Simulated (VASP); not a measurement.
# K2Pt (Fm-3m) in VASP: single point with PBEsol

Aim: the single point of K2Pt with PBEsol.

Everything below comes from runs of VASP 6.6.1. Logs are shortened: lines on timing, memory, paths and dates and some standing lists are left out, and cuts for length are marked.

### Step 1. The structure

It takes space group Fm-3m (No. 225, cubic). The conventional cell has a = 7.551 Å, b = 7.551 Å, c = 7.551 Å, α = 90.00°, β = 90.00°, γ = 90.00°. K (site symmetry -43m) is surrounded by 4 Pt at 3.27 Å. Pt (site symmetry m-3m) is surrounded by 8 K at 3.27 Å.

The cell comes from a database or a generator and needn't be the stable form of this composition.

### Step 2. Single point, PBEsol

Contents of INCAR:

```
PREC = Accurate
ENCUT = 520
EDIFF = 1E-6
ISMEAR = 0
SIGMA = 0.01
LREAL = False
LASPH = True
NELM = 100
ALGO = Normal
ISIF = 2
LWAVE = False
LCHARG = True
GGA = PS
LELF = True
LVHAR = True
NBANDS = 21
```

Contents of KPOINTS:

```
regular mesh
0
Gamma
  6 6 6
```

Contents of POSCAR:

```
K2Pt
1.0
    0.0000000000      3.7752949714      3.7752949714
    3.7752949714      0.0000000000      3.7752949714
    3.7752949714      3.7752949714      0.0000000000
K Pt
2 1
Direct
    0.7500000000      0.7500000000      0.7500000000
    0.2500000000      0.2500000000      0.2500000000
    0.0000000000      0.0000000000      0.0000000000
```

Potentials or basis: VASP PAW PBE potentials, release 64 (K_sv, Pt).

Run with:

```sh
$ cat potpaw_PBE.64/K_sv/POTCAR potpaw_PBE.64/Pt/POTCAR > POTCAR
$ mpirun -np 1 vasp_std > vasp.out
```

OUTCAR:

```text
PREC = Accurate
   ENCUT = 520
   EDIFF = 1E-6
   ISMEAR = 0
   LREAL = False
   LASPH = True
   NELM = 100
   ISIF = 2
   GGA = PS

 ion  position               nearest neighbor table
   1  0.750  0.750  0.750-   3 3.27   3 3.27   3 3.27   3 3.27   2 3.78   2 3.78   2 3.78   2 3.78
                             2 3.78   2 3.78
   2  0.250  0.250  0.250-   3 3.27   3 3.27   3 3.27   3 3.27   1 3.78   1 3.78   1 3.78   1 3.78
                             1 3.78   1 3.78
   3  0.000  0.000  0.000-   1 3.27   1 3.27   1 3.27   1 3.27   2 3.27   2 3.27   2 3.27   2 3.27

  LATTYP: Found a face centered cubic cell.
 ALAT       =     7.5505899428

  Lattice vectors:

 A1 = (   0.0000000000,   3.7752949714,   3.7752949714)
 A2 = (   3.7752949714,   0.0000000000,   3.7752949714)
 A3 = (   3.7752949714,   3.7752949714,   0.0000000000)

Analysis of symmetry for initial positions (statically):
=====================================================================
 Subroutine PRICEL returns:
 Original cell was already a primitive cell.

 Routine SETGRP: Setting up the symmetry group for a
 face centered cubic supercell.

 Subroutine GETGRP returns: Found 48 space group operations
 (whereof 48 operations were pure point group operations)
 out of a pool of 48 trial point group operations.

The static configuration has the point symmetry O_h .

Analysis of symmetry for dynamics (positions and initial velocities):
=====================================================================
 Subroutine PRICEL returns:
 Original cell was already a primitive cell.

 Routine SETGRP: Setting up the symmetry group for a
 face centered cubic supercell.

 Subroutine GETGRP returns: Found 48 space group operations
 (whereof 48 operations were pure point group operations)
 out of a pool of 48 trial point group operations.

The dynamic configuration has the point symmetry O_h .

 Subroutine INISYM returns: Found 48 space group operations
 (whereof 48 operations are pure point group operations),
 and found     1 'primitive' translations

----------------------------------------------------------------------------------------

                                     Primitive cell

  volume of cell :     107.6174

  direct lattice vectors                    reciprocal lattice vectors
     0.000000000  3.775294971  3.775294971    -0.132439983  0.132439983  0.132439983
     3.775294971  0.000000000  3.775294971     0.132439983 -0.132439983  0.132439983
     3.775294971  3.775294971  0.000000000     0.132439983  0.132439983 -0.132439983

  length of vectors
     5.339073351  5.339073351  5.339073351     0.229392779  0.229392779  0.229392779

  position of ions in fractional coordinates (direct lattice)
     0.750000000  0.750000000  0.750000000
     0.250000000  0.250000000  0.250000000
     0.000000000  0.000000000  0.000000000

  ion indices of the primitive-cell ions
   primitive index   ion index
                 1           1
                 2           2
                 3           3

----------------------------------------------------------------------------------------

 KPOINTS: regular mesh

Automatic generation of k-mesh.
 Grid dimensions read from file:
 generate k-points for:    6    6    6

 Generating k-lattice:

  Cartesian coordinates                     Fractional coordinates (reciprocal lattice)
    -0.022073330  0.022073330  0.022073330     0.166666667  0.000000000  0.000000000
     0.022073330 -0.022073330  0.022073330     0.000000000  0.166666667  0.000000000
     0.022073330  0.022073330 -0.022073330     0.000000000  0.000000000  0.166666667

  Length of vectors
     0.038232130  0.038232130  0.038232130

  Shift w.r.t. Gamma in fractional coordinates (k-lattice)
     0.000000000  0.000000000  0.000000000

 Subroutine IBZKPT returns following result:
 ===========================================

 Found     16 irreducible k-points:

 Following reciprocal coordinates:
            Coordinates               Weight
  0.000000  0.000000  0.000000      1.000000
  0.166667  0.000000  0.000000      8.000000
  0.333333  0.000000  0.000000      8.000000
  0.500000  0.000000  0.000000      4.000000
  0.166667  0.166667  0.000000      6.000000
  0.333333  0.166667  0.000000     24.000000
[... 8 lines left out ...]
 -0.333333  0.333333  0.166667     24.000000
 -0.333333  0.500000  0.166667     12.000000
   k-points           NKPTS =     16   k-points in BZ     NKDIM =     16   number of bands    NBANDS=     21
   number of dos      NEDOS =    301   number of ions     NIONS =      3
   total plane-waves  NPLWV =  64000
   dimension x,y,z NGX =    40 NGY =   40 NGZ =   40
   dimension x,y,z NGXF=    80 NGYF=   80 NGZF=   80
   ions per type =               2   1
   NGX,Y,Z   is equivalent  to a cutoff of  12.46, 12.46, 12.46 a.u.
   NGXF,Y,Z  is equivalent  to a cutoff of  24.91, 24.91, 24.91 a.u.
 SYSTEM =  unknown system
   PREC   = accura    normal or accurate (medium, high low for compatibility)
   ISTART =      0    job   : 0-new  1-cont  2-samecut
   ICHARG =      2    charge: 1-file 2-atom 10-const
   ISPIN  =      1    spin polarized calculation?
   LNONCOLLINEAR =      F non collinear calculations
   LSORBIT =      F    spin-orbit coupling
   LASPH  =      T    aspherical Exc in radial PAW
   ENCUT  =  520.0 eV  38.22 Ry    6.18 a.u.   9.93  9.93  9.93*2*pi/ulx,y,z
   NELM   =    100;   NELMIN=  2; NELMDL= -5     # of ELM steps
   EDIFF  = 0.1E-05   stopping-criterion for ELM
   LREAL  =      F    real-space projection
   EDIFFG = 0.1E-04   stopping-criterion for IOM
   NSW    =      0    number of steps for IOM
   IBRION =     -1    ionic relax: 0-MD 1-quasi-New 2-CG
   NFREE  =      0    steps in history (QN), initial steepest desc. (CG)
   ISIF   =      2    stress and relaxation
   ISYM   =      2    0-nonsym 1-usesym 2-fastsym
   POTIM  = 0.5000    time-step for ionic-motion
   TEBEG  =    0.0;   TEEND  =   0.0 temperature during run
   PSTRESS=    0.0 pullay stress
   NELECT =      28.0000    total number of electrons
   NUPDOWN=      -1.0000    fix difference up-down
   EMIN   =  10.00;   EMAX   =-10.00  energy-range for DOS
   EFERMI =   0.00;   METHOD = LEGACY
   ISMEAR =     0;   SIGMA  =   0.01  broadening in eV -4-tet -1-fermi 0-gaus
   EFERMI_NEDOS =   21; number of points for ismear=-14 and -15
   IALGO  =     38    algorithm
   IMIX   =      4    mixing-type and parameters
     AMIX     =   0.40;   BMIX     =  1.00
     AMIX_MAG =   1.60;   BMIX_MAG =  1.00
  volume/ion in A,a.u.               =      35.87       242.08
  Fermi-wavevector in a.u.,A,eV,Ry     =   1.045121  1.974993 14.861346  1.092278
  Thomas-Fermi vector in A             =   2.179903
   LORBIT       =      0    0 simple, 1 ext, 2 COOP (PROOUT), +10 PAW based schemes
   GGA     = PS    functional components
   LHFCALC =     F    Hartree Fock is set to
   AEXX    =    0.0000 exact exchange contribution
   IVDW    =     0    specifies the selected vdW correction
   LEPSILON=     F    determine dielectric tensor
   LRPA    =     F    only Hartree local field effects (RPA)
 non-spin polarized calculation
 Gauss-broadening in eV      SIGMA  =   0.01
  energy-cutoff  :      520.00
  volume of cell :      107.62
 maximum number of plane-waves:      2914
   NGX = 19   NGY = 19   NGZ = 19

 number of electron      28.0000005 magnetization

 Free energy of the ion-electron system (eV)
  ---------------------------------------------------
  ext. energy  EPLUGINS =         0.00000000
  ---------------------------------------------------
  free energy    TOTEN  =        -8.77233663 eV

  energy without entropy =       -8.77233663  energy(sigma->0) =       -8.77233663

 E-fermi :   0.4048     XC(G=0):  -7.7762

 val. band max:        0.2792523331   @ k =   0.5000   0.5000   0.0000
 cond. band min:       1.6198477165   @ k =   0.5000   0.0000   0.0000
 fundamental gap:      1.3405953833
 Fermi energy:         0.4047911470

 k-point     1 :       0.0000    0.0000    0.0000
  band No.  band energies     occupation
      1     -29.2969      2.00000
      2     -29.2281      2.00000
      3     -12.9708      2.00000
      4     -12.9708      2.00000
      5     -12.9708      2.00000
      6     -12.7427      2.00000
[... 13 lines left out ...]
     20       6.1858      0.00000
     21       9.3478      0.00000

 k-point     2 :       0.1667    0.0000    0.0000
  band No.  band energies     occupation
      1     -29.2920      2.00000
      2     -29.2326      2.00000
      3     -12.9584      2.00000
      4     -12.9565      2.00000
      5     -12.9565      2.00000
      6     -12.7680      2.00000
[... 13 lines left out ...]
     20       6.8190      0.00000
     21       8.2748      0.00000

 k-point     3 :       0.3333    0.0000    0.0000
  band No.  band energies     occupation
      1     -29.2791      2.00000
      2     -29.2449      2.00000
      3     -12.9270      2.00000
      4     -12.9171      2.00000
      5     -12.9171      2.00000
      6     -12.8247      2.00000
[... 13 lines left out ...]
     20       6.8649      0.00000
     21       7.3358      0.00000
[... 265 lines left out ...]
 k-point    15 :      -0.3333    0.3333    0.1667
  band No.  band energies     occupation
      1     -29.2616      2.00000
      2     -29.2615      2.00000
      3     -13.0244      2.00000
      4     -13.0086      2.00000
      5     -12.8665      2.00000
      6     -12.8644      2.00000
[... 13 lines left out ...]
     20       6.7073      0.00000
     21       6.9495      0.00000

 k-point    16 :      -0.3333    0.5000    0.1667
  band No.  band energies     occupation
      1     -29.2670      2.00000
      2     -29.2559      2.00000
      3     -13.0580      2.00000
      4     -13.0209      2.00000
      5     -12.9359      2.00000
      6     -12.7924      2.00000
[... 13 lines left out ...]
     20       6.5581      0.00000
     21       7.0640      0.00000

------------------------ aborting loop because EDIFF is reached ----------------------------------------

  FORCE on cell =-STRESS in cart. coord.  units (eV):
  Direction    XX          YY          ZZ          XY          YZ          ZX
  --------------------------------------------------------------------------------------
  -------------------------------------------------------------------------------------
  Total       -0.2955764     -0.2955764     -0.2955764     -0.0000000     -0.0000000     -0.0000000
  in kB       -4.4004563     -4.4004563     -4.4004563     -0.0000000     -0.0000000     -0.0000000
  external PRESSURE =      -4.4004563 kB  Pullay stress =       0.0000000 kB

 VOLUME and BASIS-vectors are now :
 -----------------------------------------------------------------------------
  energy-cutoff  :      520.00
  volume of cell :      107.62
      direct lattice vectors                 reciprocal lattice vectors
     0.000000000  3.775294971  3.775294971    -0.132439983  0.132439983  0.132439983
     3.775294971  0.000000000  3.775294971     0.132439983 -0.132439983  0.132439983
     3.775294971  3.775294971  0.000000000     0.132439983  0.132439983 -0.132439983

 POSITION                                       TOTAL-FORCE (eV/Angst)
 -----------------------------------------------------------------------------------
      5.66294      5.66294      5.66294        -0.000000     -0.000000      0.000000
      1.88765      1.88765      1.88765         0.000000      0.000000      0.000000
      0.00000      0.00000      0.00000        -0.000000     -0.000000     -0.000000
 -----------------------------------------------------------------------------------
    total drift:                               -0.000000     -0.000000      0.000000

  FREE ENERGIE OF THE ION-ELECTRON SYSTEM (eV)
  ---------------------------------------------------
  free  energy   TOTEN  =        -8.7723366274 eV

  energy  without entropy=       -8.7723366274  energy(sigma->0) =       -8.77233663
```

Run time: 33 s. Hardware: 1 thread of Intel Xeon Platinum 8375C at 2.90GHz (Ice Lake), shared host; peak memory 0.25 GiB.

What came out:

| Property | Result |
| --- | --- |
| Free energy | -8.7723 eV |
| Pressure | -0.4 GPa |
| Band gap on the k mesh | 1.34 eV, indirect (least direct gap 1.41 eV) |

Levels at points of the mesh, in eV from the valence-band top:
| k point | band 12 | band 13 | band 14 | band 15 | band 16 | band 17 |
| --- | --- | --- | --- | --- | --- | --- |
| (0.00, 0.00, 0.00) | -0.06 | -0.06 | -0.06 | 3.51 | 3.51 | 3.51 |
| (0.50, 0.00, 0.00) | -0.14 | -0.07 | -0.07 | 1.34 | 4.16 | 4.16 |
| (0.50, 0.50, 0.00) | -0.06 | -0.06 | 0.00 | 1.57 | 3.75 | 4.17 |

Caveat: the PAW data sets were made with another functional, which shifts forces and pressure a little; spin-orbit coupling is left out, which moves the levels of the heavy elements. Expect the measured gap to be larger: semilocal functionals such as PBEsol lack the derivative discontinuity.
